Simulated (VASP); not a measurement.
# Rb3Cd (Fm-3m) in VASP: notebook

Runs on Rb3Cd. Level: r2SCAN. Tasks: single point.

Everything below comes from runs of VASP 6.6.1. Logs are shortened: lines on timing, memory, paths and dates and some standing lists are left out, and cuts for length are marked.

**1. The cell of the first run**

Symmetry: Fm-3m, No. 225, cubic system. The conventional cell has a = 9.728 Å, b = 9.728 Å, c = 9.728 Å, α = 90.00°, β = 90.00°, γ = 90.00°. Rb (site symmetry -43m) has 10 Rb at 4.21 to 4.86 Å and 4 Cd at 4.21 Å within 5.5 Å. Rb (site symmetry m-3m) has 8 Rb at 4.21 Å and 6 Cd at 4.86 Å within 5.5 Å. Within 5.5 Å of Cd (site symmetry m-3m) lie 14 Rb at 4.21 to 4.86 Å.

**2. Single point, r2SCAN**

File POSCAR:

```
Rb3Cd
1.0
    0.0000000000      4.8639225555      4.8639225555
    4.8639225555      0.0000000000      4.8639225555
    4.8639225555      4.8639225555      0.0000000000
Rb Cd
3 1
Direct
    0.2500000000      0.2500000000      0.2500000000
    0.7500000000      0.7500000000      0.7500000000
    0.5000000000      0.5000000000      0.5000000000
    0.0000000000      0.0000000000      0.0000000000
```

File INCAR.step1:

```
SYSTEM = Rb3Cd
PREC = Accurate
ENCUT = 520
ISMEAR = 1
SIGMA = 0.1
LREAL = .FALSE.
LASPH = .TRUE.
NELM = 100
NBANDS = 28
GGA = PE
ALGO = Normal
EDIFF = 1E-4
LWAVE = .TRUE.
LCHARG = .FALSE.
```

File INCAR.step2:

```
SYSTEM = Rb3Cd
PREC = Accurate
ENCUT = 520
EDIFF = 1E-6
ISMEAR = 1
SIGMA = 0.1
LREAL = .FALSE.
LASPH = .TRUE.
NELM = 100
ALGO = Normal
ISIF = 2
LWAVE = .FALSE.
LCHARG = .TRUE.
METAGGA = R2SCAN
LMIXTAU = .TRUE.
LELF = .TRUE.
LVHAR = .TRUE.
NBANDS = 28
ISTART = 1
```

File KPOINTS:

```
Automatic mesh
0
G
  4 4 4
  0 0 0
```

Potentials or basis: VASP PAW PBE potentials, release 64 (Rb_sv, Cd).

Command:

```bash
cat potpaw_PBE.64/Rb_sv/POTCAR potpaw_PBE.64/Cd/POTCAR > POTCAR
cp INCAR.step1 INCAR
mpirun -np 1 vasp_std > vasp.out
cp INCAR.step2 INCAR
mpirun -np 1 vasp_std > vasp.out
```

OUTCAR:

```text
SYSTEM = Rb3Cd
   PREC = Accurate
   ENCUT = 520
   EDIFF = 1E-6
   ISMEAR = 1
   LREAL = .FALSE.
   LASPH = .TRUE.
   NELM = 100
   ISIF = 2
   METAGGA = R2SCAN
   ISTART = 1

 ion  position               nearest neighbor table
   1  0.250  0.250  0.250-   4 4.21   4 4.21   4 4.21   3 4.21   4 4.21   3 4.21   3 4.21   3 4.21
                             2 4.86   2 4.86   2 4.86   2 4.86   2 4.86   2 4.86
   2  0.750  0.750  0.750-   3 4.21   3 4.21   3 4.21   3 4.21   4 4.21   4 4.21   4 4.21   4 4.21
                             1 4.86   1 4.86   1 4.86   1 4.86   1 4.86   1 4.86
   3  0.500  0.500  0.500-   1 4.21   1 4.21   1 4.21   1 4.21   2 4.21   2 4.21   2 4.21   2 4.21

   4  0.000  0.000  0.000-   2 4.21   2 4.21   2 4.21   1 4.21   2 4.21   1 4.21   1 4.21   1 4.21

  LATTYP: Found a face centered cubic cell.
 ALAT       =     9.7278451110

  Lattice vectors:

 A1 = (   0.0000000000,   4.8639225555,   4.8639225555)
 A2 = (   4.8639225555,   0.0000000000,   4.8639225555)
 A3 = (   4.8639225555,   4.8639225555,   0.0000000000)

Analysis of symmetry for initial positions (statically):
=====================================================================
 Subroutine PRICEL returns:
 Original cell was already a primitive cell.

 Routine SETGRP: Setting up the symmetry group for a
 face centered cubic supercell.

 Subroutine GETGRP returns: Found 48 space group operations
 (whereof 48 operations were pure point group operations)
 out of a pool of 48 trial point group operations.

The static configuration has the point symmetry O_h .

Analysis of symmetry for dynamics (positions and initial velocities):
=====================================================================
 Subroutine PRICEL returns:
 Original cell was already a primitive cell.

 Routine SETGRP: Setting up the symmetry group for a
 face centered cubic supercell.

 Subroutine GETGRP returns: Found 48 space group operations
 (whereof 48 operations were pure point group operations)
 out of a pool of 48 trial point group operations.

The dynamic configuration has the point symmetry O_h .

 Subroutine INISYM returns: Found 48 space group operations
 (whereof 48 operations are pure point group operations),
 and found     1 'primitive' translations

[... 79 lines left out ...]
   ENCUT  =  520.0 eV  38.22 Ry    6.18 a.u.  12.79 12.79 12.79*2*pi/ulx,y,z
   NELM   =    100;   NELMIN=  2; NELMDL=  0     # of ELM steps
   EDIFF  = 0.1E-05   stopping-criterion for ELM
   LREAL  =      F    real-space projection
   EDIFFG = 0.1E-04   stopping-criterion for IOM
   NSW    =      0    number of steps for IOM
   IBRION =     -1    ionic relax: 0-MD 1-quasi-New 2-CG
   NFREE  =      0    steps in history (QN), initial steepest desc. (CG)
   ISIF   =      2    stress and relaxation
   ISYM   =      2    0-nonsym 1-usesym 2-fastsym
   POTIM  = 0.5000    time-step for ionic-motion
   TEBEG  =    0.0;   TEEND  =   0.0 temperature during run
   PSTRESS=    0.0 pullay stress
   NELECT =      39.0000    total number of electrons
   NUPDOWN=      -1.0000    fix difference up-down
   EMIN   =  10.00;   EMAX   =-10.00  energy-range for DOS
   EFERMI =   0.00;   METHOD = LEGACY
   ISMEAR =     1;   SIGMA  =   0.10  broadening in eV -4-tet -1-fermi 0-gaus
   EFERMI_NEDOS =   21; number of points for ismear=-14 and -15
   IALGO  =     38    algorithm
   IMIX   =      4    mixing-type and parameters
     AMIX     =   0.40;   BMIX     =  1.00
     AMIX_MAG =   1.60;   BMIX_MAG =  1.00
  volume/ion in A,a.u.               =      57.53       388.26
  Fermi-wavevector in a.u.,A,eV,Ry     =   0.905941  1.711979 11.166687  0.820728
  Thomas-Fermi vector in A             =   2.029569
   LORBIT       =      0    0 simple, 1 ext, 2 COOP (PROOUT), +10 PAW based schemes
   METAGGA = R2SCAN    functional components
   LHFCALC =     F    Hartree Fock is set to
   AEXX    =    0.0000 exact exchange contribution
   IVDW    =     0    specifies the selected vdW correction
   LEPSILON=     F    determine dielectric tensor
   LRPA    =     F    only Hartree local field effects (RPA)
 non-spin polarized calculation
 Methfessel and Paxton  Order N= 1 SIGMA  =   0.10
  energy-cutoff  :      520.00
  volume of cell :      230.14
 maximum number of plane-waves:      6230
 NGX is ok and might be reduce to    54
   NGX = 25   NGY = 25   NGZ = 25

 number of electron      38.9999996 magnetization

 Free energy of the ion-electron system (eV)
  ---------------------------------------------------
  ext. energy  EPLUGINS =         0.00000000
  ---------------------------------------------------
  free energy    TOTEN  =       -61.50058592 eV

  energy without entropy =      -61.48405534  energy(sigma->0) =      -61.49507573

 E-fermi :   0.7519     XC(G=0):  -6.9882

 val. band max:        0.7473330292   @ k =  -0.2500   0.2500   0.0000
 cond. band min:       1.2541658579   @ k =   0.5000   0.0000   0.0000
 fundamental gap:      0.5068328287
 Fermi energy:         0.7518502280

 k-point     1 :       0.0000    0.0000    0.0000
  band No.  band energies     occupation
      1     -29.5119      2.00000
      2     -29.0229      2.00000
      3     -29.0168      2.00000
      4     -13.0808      2.00000
      5     -13.0808      2.00000
      6     -13.0808      2.00000
[... 237 lines left out ...]
     27       4.4546      0.00000
     28       4.4546      0.00000

------------------------ aborting loop because EDIFF is reached ----------------------------------------

  FORCE on cell =-STRESS in cart. coord.  units (eV):
  Direction    XX          YY          ZZ          XY          YZ          ZX
  --------------------------------------------------------------------------------------
  -------------------------------------------------------------------------------------
  Total        0.1507823      0.1507823      0.1507823      0.0000000      0.0000000     -0.0000000
  in kB        1.0497141      1.0497141      1.0497141      0.0000000      0.0000000     -0.0000000
  external PRESSURE =       1.0497141 kB  Pullay stress =       0.0000000 kB

 VOLUME and BASIS-vectors are now :
 -----------------------------------------------------------------------------
  energy-cutoff  :      520.00
  volume of cell :      230.14
      direct lattice vectors                 reciprocal lattice vectors
     0.000000000  4.863922556  4.863922556    -0.102797689  0.102797689  0.102797689
     4.863922556  0.000000000  4.863922556     0.102797689 -0.102797689  0.102797689
     4.863922556  4.863922556  0.000000000     0.102797689  0.102797689 -0.102797689

 POSITION                                       TOTAL-FORCE (eV/Angst)
 -----------------------------------------------------------------------------------
      2.43196      2.43196      2.43196         0.000000      0.000000     -0.000000
      7.29588      7.29588      7.29588        -0.000000     -0.000000      0.000000
      4.86392      4.86392      4.86392        -0.000000      0.000000      0.000000
      0.00000      0.00000      0.00000        -0.000000      0.000000      0.000000
 -----------------------------------------------------------------------------------
    total drift:                                0.000000      0.000000     -0.000000

  FREE ENERGIE OF THE ION-ELECTRON SYSTEM (eV)
  ---------------------------------------------------
  free  energy   TOTEN  =       -61.5005859181 eV

  energy  without entropy=      -61.4840553405  energy(sigma->0) =      -61.49507573
```

OSZICAR.step1:

```text
N       E                     dE             d eps       ncg     rms          rms(c)
DAV:   1     0.267664914095E+03    0.26766E+03   -0.16544E+04   448   0.114E+03
DAV:   2     0.188299334759E+02   -0.24883E+03   -0.24419E+03   540   0.261E+02
DAV:   3    -0.279494110496E+01   -0.21625E+02   -0.21549E+02   648   0.754E+01
DAV:   4    -0.335760021051E+01   -0.56266E+00   -0.55972E+00   596   0.102E+01
DAV:   5    -0.337838115492E+01   -0.20781E-01   -0.20778E-01   668   0.165E+00    0.292E+00
DAV:   6    -0.334936181780E+01    0.29019E-01   -0.63256E-02   512   0.144E+00    0.183E+00
DAV:   7    -0.334199739703E+01    0.73644E-02   -0.42232E-02   548   0.961E-01    0.572E-01
DAV:   8    -0.334316741211E+01   -0.11700E-02   -0.63971E-03   604   0.358E-01    0.113E-01
DAV:   9    -0.334338628976E+01   -0.21888E-03   -0.73297E-04   464   0.133E-01    0.285E-02
DAV:  10    -0.334340687563E+01   -0.20586E-04   -0.32512E-05   284   0.266E-02
   1 F= -.33434069E+01 E0= -.33383337E+01  d E =-.152194E-01
```

Run time: 4.9 min. Hardware: 1 thread of Intel Xeon Platinum 8259CL at 2.50GHz (Skylake/Cascade Lake), shared host; peak memory 0.43 GiB.

What came out:

* Free energy: -61.5006 eV
* Pressure: 0.1 GPa

Caveat: the PAW data sets were made with another functional, which shifts forces and pressure a little.

**3. Single point, r2SCAN**

This run uses another cell than the first one, of 59.20 Å³/atom, 1.029 times its volume.

File POSCAR:

```
Rb3Cd
1.0
    0.0000000000      4.9104700972      4.9104700972
    4.9104700972      0.0000000000      4.9104700972
    4.9104700972      4.9104700972      0.0000000000
Rb Cd
3 1
Direct
    0.2500000000      0.2500000000      0.2500000000
    0.7500000000      0.7500000000      0.7500000000
    0.5000000000      0.5000000000      0.5000000000
    0.0000000000      0.0000000000      0.0000000000
```

File INCAR.step1:

```
SYSTEM = Rb3Cd
ALGO     = Normal         ! electronic algorithm
EDIFF    = 1E-4           ! SCF threshold, eV
ENCUT    = 520            ! plane-wave cutoff, eV
GGA      = PE             ! functional
ISMEAR   = 1              ! smearing method
LASPH    = .TRUE.         ! aspherical terms in the spheres
LCHARG   = .FALSE.        ! write CHGCAR
LREAL    = .FALSE.        ! projectors in reciprocal space
LWAVE    = .TRUE.         ! write WAVECAR
NBANDS   = 28             ! bands
NELM     = 60             ! most SCF steps
PREC     = Accurate       ! precision mode
SIGMA    = 0.1            ! smearing width, eV
```

File INCAR.step2:

```
SYSTEM = Rb3Cd
ALGO     = Normal         ! electronic algorithm
EDIFF    = 1E-7           ! SCF threshold, eV
ENCUT    = 520            ! plane-wave cutoff, eV
ISIF     = 2              ! what is computed and relaxed
ISMEAR   = 1              ! smearing method
ISTART   = 1            
LASPH    = .TRUE.         ! aspherical terms in the spheres
LCHARG   = .FALSE.        ! write CHGCAR
LMIXTAU  = .TRUE.       
LREAL    = .FALSE.        ! projectors in reciprocal space
LWAVE    = .FALSE.        ! write WAVECAR
METAGGA  = R2SCAN         ! meta-GGA
NBANDS   = 28             ! bands
NELM     = 60             ! most SCF steps
PREC     = Accurate       ! precision mode
SIGMA    = 0.1            ! smearing width, eV
```

File KPOINTS:

```
k-points
0
G
  4 4 4
  0 0 0
```

Potentials or basis: VASP PAW PBE potentials, release 64 (Rb_sv, Cd).

Command:

```bash
cat potpaw_PBE.64/Rb_sv/POTCAR potpaw_PBE.64/Cd/POTCAR > POTCAR
cp INCAR.step1 INCAR
mpirun -np 1 vasp_std > vasp.out
cp INCAR.step2 INCAR
mpirun -np 1 vasp_std > vasp.out
```

OUTCAR:

```text
SYSTEM = Rb3Cd
   EDIFF = 1E-7
   ENCUT = 520
   ISIF = 2
   ISMEAR = 1
   ISTART = 1
   LASPH = .TRUE.
   LREAL = .FALSE.
   METAGGA = R2SCAN
   NELM = 60
   PREC = Accurate

 ion  position               nearest neighbor table
   1  0.250  0.250  0.250-   4 4.25   4 4.25   4 4.25   3 4.25   4 4.25   3 4.25   3 4.25   3 4.25
                             2 4.91   2 4.91   2 4.91   2 4.91   2 4.91   2 4.91
   2  0.750  0.750  0.750-   3 4.25   3 4.25   3 4.25   3 4.25   4 4.25   4 4.25   4 4.25   4 4.25
                             1 4.91   1 4.91   1 4.91   1 4.91   1 4.91   1 4.91
   3  0.500  0.500  0.500-   1 4.25   1 4.25   1 4.25   1 4.25   2 4.25   2 4.25   2 4.25   2 4.25

   4  0.000  0.000  0.000-   2 4.25   2 4.25   2 4.25   1 4.25   2 4.25   1 4.25   1 4.25   1 4.25

  LATTYP: Found a face centered cubic cell.
 ALAT       =     9.8209401944

  Lattice vectors:

 A1 = (   0.0000000000,   4.9104700972,   4.9104700972)
 A2 = (   4.9104700972,   0.0000000000,   4.9104700972)
 A3 = (   4.9104700972,   4.9104700972,   0.0000000000)

Analysis of symmetry for initial positions (statically):
=====================================================================
 Subroutine PRICEL returns:
 Original cell was already a primitive cell.

 Routine SETGRP: Setting up the symmetry group for a
 face centered cubic supercell.

 Subroutine GETGRP returns: Found 48 space group operations
 (whereof 48 operations were pure point group operations)
 out of a pool of 48 trial point group operations.

The static configuration has the point symmetry O_h .

Analysis of symmetry for dynamics (positions and initial velocities):
=====================================================================
 Subroutine PRICEL returns:
 Original cell was already a primitive cell.

[... 110 lines left out ...]
   EFERMI_NEDOS =   21; number of points for ismear=-14 and -15
   IALGO  =     38    algorithm
   IMIX   =      4    mixing-type and parameters
     AMIX     =   0.40;   BMIX     =  1.00
     AMIX_MAG =   1.60;   BMIX_MAG =  1.00
  volume/ion in A,a.u.               =      59.20       399.52
  Fermi-wavevector in a.u.,A,eV,Ry     =   0.897353  1.695751 10.955987  0.805242
  Thomas-Fermi vector in A             =   2.019926
   LORBIT       =      0    0 simple, 1 ext, 2 COOP (PROOUT), +10 PAW based schemes
   METAGGA = R2SCAN    functional components
   LHFCALC =     F    Hartree Fock is set to
   AEXX    =    0.0000 exact exchange contribution
   IVDW    =     0    specifies the selected vdW correction
   LEPSILON=     F    determine dielectric tensor
   LRPA    =     F    only Hartree local field effects (RPA)
 non-spin polarized calculation
 Methfessel and Paxton  Order N= 1 SIGMA  =   0.10
  energy-cutoff  :      520.00
  volume of cell :      236.81
 maximum number of plane-waves:      6394
 NGX is ok and might be reduce to    54
   NGX = 25   NGY = 25   NGZ = 25

 number of electron      39.0000004 magnetization

 Free energy of the ion-electron system (eV)
  ---------------------------------------------------
  ext. energy  EPLUGINS =         0.00000000
  ---------------------------------------------------
  free energy    TOTEN  =       -61.50243171 eV

  energy without entropy =      -61.48622500  energy(sigma->0) =      -61.49702947

 E-fermi :   0.6638     XC(G=0):  -6.8958

 val. band max:        0.6600998974   @ k =  -0.2500   0.2500   0.0000
 cond. band min:       1.1685232853   @ k =   0.5000   0.5000   0.0000
 fundamental gap:      0.5084233880
 Fermi energy:         0.6638158529

 k-point     1 :       0.0000    0.0000    0.0000
  band No.  band energies     occupation
      1     -29.5878      2.00000
      2     -29.1245      2.00000
      3     -29.1191      2.00000
      4     -13.1531      2.00000
      5     -13.1531      2.00000
      6     -13.1531      2.00000
[... 237 lines left out ...]
     27       4.3349      0.00000
     28       4.3349      0.00000

------------------------ aborting loop because EDIFF is reached ----------------------------------------

  FORCE on cell =-STRESS in cart. coord.  units (eV):
  Direction    XX          YY          ZZ          XY          YZ          ZX
  --------------------------------------------------------------------------------------
  -------------------------------------------------------------------------------------
  Total       -0.0313692     -0.0313692     -0.0313692      0.0000000      0.0000000     -0.0000000
  in kB       -0.2122338     -0.2122338     -0.2122338      0.0000000      0.0000000     -0.0000000
  external PRESSURE =      -0.2122338 kB  Pullay stress =       0.0000000 kB

 VOLUME and BASIS-vectors are now :
 -----------------------------------------------------------------------------
  energy-cutoff  :      520.00
  volume of cell :      236.81
      direct lattice vectors                 reciprocal lattice vectors
     0.000000000  4.910470097  4.910470097    -0.101823245  0.101823245  0.101823245
     4.910470097  0.000000000  4.910470097     0.101823245 -0.101823245  0.101823245
     4.910470097  4.910470097  0.000000000     0.101823245  0.101823245 -0.101823245

 POSITION                                       TOTAL-FORCE (eV/Angst)
 -----------------------------------------------------------------------------------
      2.45524      2.45524      2.45524         0.000000      0.000000     -0.000000
      7.36571      7.36571      7.36571        -0.000000     -0.000000     -0.000000
      4.91047      4.91047      4.91047        -0.000000      0.000000      0.000000
      0.00000      0.00000      0.00000        -0.000000      0.000000      0.000000
 -----------------------------------------------------------------------------------
    total drift:                                0.000000      0.000000     -0.000000

  FREE ENERGIE OF THE ION-ELECTRON SYSTEM (eV)
  ---------------------------------------------------
  free  energy   TOTEN  =       -61.5024317068 eV

  energy  without entropy=      -61.4862250034  energy(sigma->0) =      -61.49702947
```

OUTCAR.step1:

```text
SYSTEM = Rb3Cd
   EDIFF = 1E-4
   ENCUT = 520
   GGA = PE
   ISMEAR = 1
[... 461 lines left out ...]
      2.45524      2.45524      2.45524         0.000000     -0.000000     -0.000000
      7.36571      7.36571      7.36571        -0.000000      0.000000      0.000000
      4.91047      4.91047      4.91047        -0.000000      0.000000     -0.000000
      0.00000      0.00000      0.00000        -0.000000      0.000000     -0.000000
 -----------------------------------------------------------------------------------
    total drift:                                0.000000      0.000000     -0.000000

  FREE ENERGIE OF THE ION-ELECTRON SYSTEM (eV)
  ---------------------------------------------------
  free  energy   TOTEN  =        -3.3564600732 eV

  energy  without entropy=       -3.3417142710  energy(sigma->0) =       -3.35154481
```

Wall time 6.3 min (1 thread of Intel Xeon Platinum 8259CL at 2.50GHz (Skylake/Cascade Lake), shared host); peak memory 0.43 GiB.

What came out:

```yaml
Free_energy: -61.5024 eV
Pressure: 0.0 GPa
```

Caveat: the PAW data sets were made with another functional, which shifts forces and pressure a little.

[end of part 1 of 2]
